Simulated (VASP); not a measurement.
# B17BrN17 (a cell with a defect) in VASP: a series of runs, part 2 of 2

VASP 6.6.1. The steps go on from the part before.

### Step 3. Single point, PBE

File INCAR:

```
  PREC = Accurate
  ENCUT = 520
  EDIFF = 1E-6
  ISMEAR = 0
  SIGMA = 0.01
  LREAL = Auto
  LASPH = True
  NELM = 100
  ALGO = Normal
  ISIF = 2
  LWAVE = False
  LCHARG = False
  GGA = PE
  NELECT = 144.0
  NBANDS = 94
```

File KPOINTS:

```
Automatic mesh
0
Gamma
  1 1 1
  0.25 0.25 0.25
```

File POSCAR:

```
B17BrN17
1.0
    7.4650312844      0.0000000000      0.0000000000
   -3.7325156422      6.4649067324      0.0000000000
    0.0000000000      0.0000000000      6.4954828762
B N Br
17 17 1
Direct
    0.1221688863      0.2070066142      0.2621611649
    0.1835612890      0.1172978367      0.7507860355
    0.1214801813      0.5372582559      0.2527519114
    0.2161724447      0.4693714042      0.6819274855
    0.1207426244      0.8715590623      0.2690695867
    0.2139845256      0.7953512092      0.7564925853
    0.4562920671      0.2081902870      0.2878582510
    0.5639134308      0.1200372652      0.7762709255
    0.4515391565      0.5446626332      0.3523154525
    0.4560894961      0.8717691168      0.2553041612
    0.5402894904      0.7893618747      0.6800368872
    0.7881889265      0.2057173106      0.2485995117
    0.8758704656      0.1214184477      0.7070328479
    0.7847865119      0.5372600141      0.2798597218
    0.8876035648      0.4681451047      0.7482973248
    0.7861443536      0.8710479136      0.2539156260
    0.8729860843      0.7820672852      0.7234656673
    0.0976758122      0.2392173486      0.6932892999
    0.2316825301      0.0938436930      0.2845294583
    0.1120594366      0.5743119478      0.7543206219
    0.2314547440      0.4269339062      0.2630483508
    0.0988324566      0.9031277697      0.7516255827
    0.2320959865      0.7612210412      0.2600374284
    0.5654946871      0.0956710125      0.2579912164
    0.4186213356      0.5849410917      0.5955731242
    0.5659832469      0.4272503932      0.3124955308
    0.4382958915      0.9049107580      0.7500408234
    0.5664443388      0.7622908168      0.2588534228
    0.7753234649      0.2379436386      0.7418792338
    0.8994702657      0.0949347892      0.2388638220
    0.7804147186      0.5717730232      0.7349565656
    0.8974426990      0.4280086551      0.2522700947
    0.7645307030      0.8996339282      0.6967742342
    0.8983831407      0.7610413623      0.2665574541
    0.4534045268      0.2965584667      0.8597960340
```

Potentials or basis: VASP PAW PBE potentials, release 64 (B, N, Br).

Command:

```sh
cat potpaw_PBE.64/B/POTCAR potpaw_PBE.64/N/POTCAR potpaw_PBE.64/Br/POTCAR > POTCAR
mpirun -np 1 vasp_std > vasp.out
```

OUTCAR:

```text
PREC = Accurate
   ENCUT = 520
   EDIFF = 1E-6
   ISMEAR = 0
   LREAL = Auto
   LASPH = True
   NELM = 100
   ISIF = 2
   GGA = PE
   NELECT = 144.0

 ion  position               nearest neighbor table
   1  0.122  0.207  0.262-  21 1.42  19 1.45  30 1.45
   2  0.184  0.117  0.751-  22 1.39  18 1.40  35 1.91
   3  0.121  0.537  0.253-  21 1.43  32 1.45  23 1.45
   4  0.216  0.469  0.682-  25 1.43  20 1.43  18 1.49
   5  0.121  0.872  0.269-  23 1.43  34 1.44  19 1.44
   6  0.214  0.795  0.756-  20 1.43  22 1.44  27 1.45
   7  0.456  0.208  0.288-  26 1.43  24 1.45  19 1.45
   8  0.564  0.120  0.776-  29 1.39  27 1.41  35 1.95
   9  0.452  0.545  0.352-  26 1.52  28 1.53  21 1.54  25 1.65
  10  0.456  0.872  0.255-  28 1.42  24 1.45  23 1.45
  11  0.540  0.789  0.680-  25 1.44  33 1.45  27 1.48
  12  0.788  0.206  0.249-  30 1.44  32 1.44  24 1.44
  13  0.876  0.121  0.707-  29 1.42  33 1.44  18 1.44
  14  0.785  0.537  0.280-  26 1.43  32 1.45  34 1.45
  15  0.888  0.468  0.748-  31 1.37  20 1.45  29 1.49
[... 13 lines left out ...]
  29  0.775  0.238  0.742-   8 1.39  13 1.42  15 1.49
  30  0.899  0.095  0.239-  12 1.44   1 1.45  16 1.45
[... 243 lines left out ...]

 k-point     1 :       0.2500    0.2500    0.2500
  band No.  band energies     occupation
      1     -14.9135      2.00000
      2     -14.4566      2.00000
      3     -14.3949      2.00000
      4     -14.0796      2.00000
      5     -13.9381      2.00000
      6     -13.6889      2.00000
[... 511 lines left out ...]
     83       9.6026      0.00000
     84       9.8234      0.00000
 [bands above 84 left out]

------------------------ aborting loop because EDIFF is reached ----------------------------------------

  FORCE on cell =-STRESS in cart. coord.  units (eV):
  Direction    XX          YY          ZZ          XY          YZ          ZX
  --------------------------------------------------------------------------------------
  -------------------------------------------------------------------------------------
  Total       37.9819099     28.4016016     18.6072880      4.2844293     -0.9528533      0.5096779
  in kB      194.1252568    145.1603730     95.1017097     21.8976862     -4.8700260      2.6049601
  external PRESSURE =     144.7957798 kB  Pullay stress =       0.0000000 kB

 VOLUME and BASIS-vectors are now :
 -----------------------------------------------------------------------------
  energy-cutoff  :      520.00
  volume of cell :      313.48
      direct lattice vectors                 reciprocal lattice vectors
     7.465031284  0.000000000  0.000000000     0.133957911  0.077340636  0.000000000
    -3.732515642  6.464906732  0.000000000     0.000000000  0.154681273  0.000000000
     0.000000000  0.000000000  6.495482876     0.000000000  0.000000000  0.153953142

 POSITION                                       TOTAL-FORCE (eV/Angst)
 -----------------------------------------------------------------------------------
      0.13934      1.33828      1.70286        -0.132339      0.063651     -0.021235
      0.93247      0.75832      4.87672         0.167761      0.015934      0.049025
     -1.09847      3.47332      1.64175        -0.181751      0.058124     -0.004031
     -0.13820      3.03444      4.42945         0.151961     -0.097761     -0.080441
     -2.35176      5.63455      1.74774        -0.171361      0.075947     -0.032819
     -1.37126      5.14187      4.91378         0.132830     -0.025639     -0.008711
[... 27 lines left out ...]
      3.86586      4.92006      1.73142         0.149239     -0.083828      0.002138
      2.27777      1.91722      5.58479        -0.148514     -0.117769      0.100730
 -----------------------------------------------------------------------------------
    total drift:                                0.000867      0.006477      0.002909

  FREE ENERGIE OF THE ION-ELECTRON SYSTEM (eV)
  ---------------------------------------------------
  free  energy   TOTEN  =      -288.4693578086 eV

  energy  without entropy=     -288.4693578086  energy(sigma->0) =     -288.46935781
```

stdout:

```text
POSCAR found type information on POSCAR B N Br
 POSCAR found :  3 types and      35 ions
 scaLAPACK will be used
 LDA part: xc-table for (Slater+PW92), standard interpolation
 POSCAR, INCAR and KPOINTS ok, starting setup
 FFT: planning ... GRIDC
 FFT: planning ... GRID_SOFT
 FFT: planning ... GRID
 WAVECAR not read
 entering main loop
 the old and the new charge density differ
 old charge density:   143.00000 new  144.00000
    0.355E+01
```

Run time: 7.6 min. Hardware: 1 thread of Intel Xeon Platinum 8259CL at 2.50GHz (Skylake/Cascade Lake), shared host; peak memory 0.43 GiB.

Results:

```yaml
Free_energy: -288.4694 eV
Largest_force: 0.273 eV/Å
```

Forces on the atoms (eV/Å):
```
B   -0.132  0.064 -0.021
B    0.168  0.016  0.049
B   -0.182  0.058 -0.004
B    0.152 -0.098 -0.080
B   -0.171  0.076 -0.033
B    0.133 -0.026 -0.009
B   -0.183  0.084  0.060
B    0.036 -0.109 -0.034
B   -0.104  0.085 -0.032
B   -0.134  0.110  0.016
B    0.131 -0.118 -0.116
B   -0.131  0.075  0.006
B    0.122  0.006  0.064
B   -0.166  0.119  0.017
B    0.212 -0.008 -0.002
B   -0.156  0.117 -0.035
B    0.053 -0.008 -0.005
N   -0.102  0.006  0.004
N    0.092 -0.018 -0.018
N   -0.272 -0.011 -0.021
N    0.117 -0.085  0.058
N   -0.015  0.162 -0.117
N    0.158 -0.084  0.000
N    0.184 -0.121  0.013
N   -0.062  0.107  0.090
N    0.150 -0.094 -0.054
N   -0.139  0.145  0.036
N    0.147 -0.088  0.032
N   -0.084  0.079  0.040
N    0.115 -0.116 -0.073
N   -0.116 -0.009 -0.013
N    0.213 -0.087  0.020
N   -0.035 -0.027  0.061
N    0.149 -0.084  0.002
Br  -0.149 -0.118  0.101
```

Levels at points of the mesh, in eV from the Fermi level:
```tsv
k point	band 69	band 70	band 71	band 72	band 73	band 74	band 75	band 76
(0.25, 0.25, 0.25)	-1.43	-1.17	-0.90	-0.29	2.55	3.00	3.42	3.68
```

Caveat: the cell carries a net charge on a neutralising background, which shifts energy and pressure; the cell is charged against a uniform background, so pressure and absolute levels hang on convention.

### Step 4. Single point, PBE, collinear spin

File INCAR:

```
SYSTEM = B17BrN17
ALGO     = Normal         ! electronic algorithm
EDIFF    = 1E-6           ! SCF threshold, eV
ENCUT    = 520            ! plane-wave cutoff, eV
GGA      = PE             ! functional
ISIF     = 2              ! what is computed and relaxed
ISMEAR   = 0              ! smearing method
ISPIN    = 2              ! spin polarisation
LASPH    = .TRUE.         ! aspherical terms in the spheres
LCHARG   = .FALSE.        ! write CHGCAR
LORBIT   = 11             ! projections on sites
LREAL    = Auto         
LWAVE    = .FALSE.        ! write WAVECAR
MAGMOM   = 0 0.01 0 0 0 0 0 0.01 0 0 0.01 0 0 0 0 0 0.01 0.01 0 0.03 0 0 0 0 0.24 0 0.03 0 0.01 0 0.11 0 0.01 0 0.11 ! initial moments
NBANDS   = 98             ! bands
NELM     = 150            ! most SCF steps
NUPDOWN  = 1.0            ! fixed moment
PREC     = Accurate       ! precision mode
SIGMA    = 0.01           ! smearing width, eV
```

KPOINTS is that of step 3.

File POSCAR:

```
B17BrN17
1.0
    7.4650312800      0.0000000000      0.0000000000
   -3.7325156400      6.4649067300      0.0000000000
    0.0000000000      0.0000000000      6.4954828800
B N Br
17 17 1
Direct
    0.0151274036      0.1766277451      0.2491781462
    0.2984408562      0.1498620788      0.7806275751
    0.0153605066      0.5103166673      0.2490240341
    0.3172720822      0.4931872784      0.7606277389
    0.0147598030      0.8427926936      0.2500190009
    0.3248435380      0.8281277863      0.7450608781
    0.3483865022      0.1768708491      0.2638189338
    0.6756232602      0.1521493597      0.7361974634
    0.3489039884      0.5104560636      0.2596031140
    0.3483305084      0.8430789100      0.2544234528
    0.6547369653      0.8175920960      0.7539462990
    0.6823202731      0.1767162803      0.2547730801
    0.9859840014      0.1502361688      0.7292528084
    0.6825769162      0.5106873608      0.2636946037
    0.9962593229      0.4966240775      0.7051374446
    0.6817108957      0.8428672156      0.2509353462
    0.9859869697      0.8157074413      0.7276506450
    0.2029559610      0.2672916839      0.7584566595
    0.1259002830      0.0658423772      0.2541884771
    0.2149626459      0.6073347145      0.7325717860
    0.1261209606      0.3992784001      0.2501205932
    0.2122922314      0.9368921519      0.7514606604
    0.1261072432      0.7327408803      0.2469806919
    0.4594451843      0.0660986544      0.2614996071
    0.5286422031      0.6056077470      0.7908898106
    0.4593835687      0.3994491464      0.2713826128
    0.5481166751      0.9368762357      0.7439165056
    0.4591779821      0.7327914900      0.2572873280
    0.8869985789      0.2681246458      0.7035242415
    0.7925166907      0.0656485469      0.2447709981
    0.8927609421      0.6049859431      0.6884324618
    0.7927413936      0.3989843724      0.2540495875
    0.8762529527      0.9290068180      0.7385752184
    0.7923916223      0.7324292547      0.2504026897
    0.5892466802      0.3454476970      0.8165853731
```

Command:

```sh
cat potpaw_PBE.64/B/POTCAR potpaw_PBE.64/N/POTCAR potpaw_PBE.64/Br/POTCAR > POTCAR
mpirun -np 1 vasp_std > vasp.out
```

Run time: 15 min. Hardware: 1 thread of Intel Xeon Platinum 8259CL at 2.50GHz (Skylake/Cascade Lake), shared host; peak memory 0.63 GiB.

Results (log left out):

| Quantity | Value |
| --- | --- |
| Free energy | -292.5129 eV |
| Pressure | 13.4 GPa |
| Largest force | 0.450 eV/Å |
| Net moment | 1.00 μB per cell |
| Site moments | B -0.00, +0.01, +0.00, +0.03 (each value once); N +0.01, +0.00, +0.03, +0.25, +0.02, +0.20 (each value once); Br +0.16 μB |
| Valence electrons inside the program's atomic spheres | B 2.21, 2.19, 2.29, 2.20, 2.27 (each value once); N 4.07, 4.04, 4.06, 4.03, 3.94, 3.95 (each value once); Br 4.99 |

Forces on the atoms (eV/Å):
```
B   -0.179  0.109 -0.008
B    0.062  0.185 -0.080
B   -0.175  0.077 -0.017
B    0.363  0.078  0.104
B   -0.186  0.111 -0.016
B    0.346 -0.036  0.003
B   -0.153  0.115  0.016
B    0.022 -0.184  0.003
B   -0.179  0.108 -0.016
B   -0.149  0.096  0.001
B   -0.044 -0.318  0.070
B   -0.168  0.098 -0.001
B    0.224 -0.061  0.048
B   -0.174  0.091 -0.013
B    0.306 -0.267  0.039
B   -0.198  0.097  0.011
B   -0.104  0.252  0.036
N   -0.123 -0.038 -0.060
N    0.170 -0.112  0.000
N   -0.429  0.115 -0.073
N    0.173 -0.096  0.006
N   -0.134 -0.020  0.032
N    0.177 -0.093  0.000
N    0.150 -0.101 -0.019
N   -0.013  0.015 -0.054
N    0.179 -0.126 -0.016
N   -0.233  0.127 -0.008
N    0.181 -0.094  0.003
N   -0.118  0.191  0.030
N    0.174 -0.094  0.005
N    0.077 -0.082 -0.042
N    0.174 -0.067  0.012
N   -0.046  0.053 -0.024
N    0.202 -0.100  0.027
Br  -0.173 -0.028  0.005
```

Stress tensor (GPa, compression positive):
```
23.58 -1.07  0.01
-1.07 11.82  0.14
 0.01  0.14  4.84
```

Caveat: the k points lie up to 0.49 Å⁻¹ apart; the total moment is fixed, so each spin has its own Fermi level and the state may be an excited one.
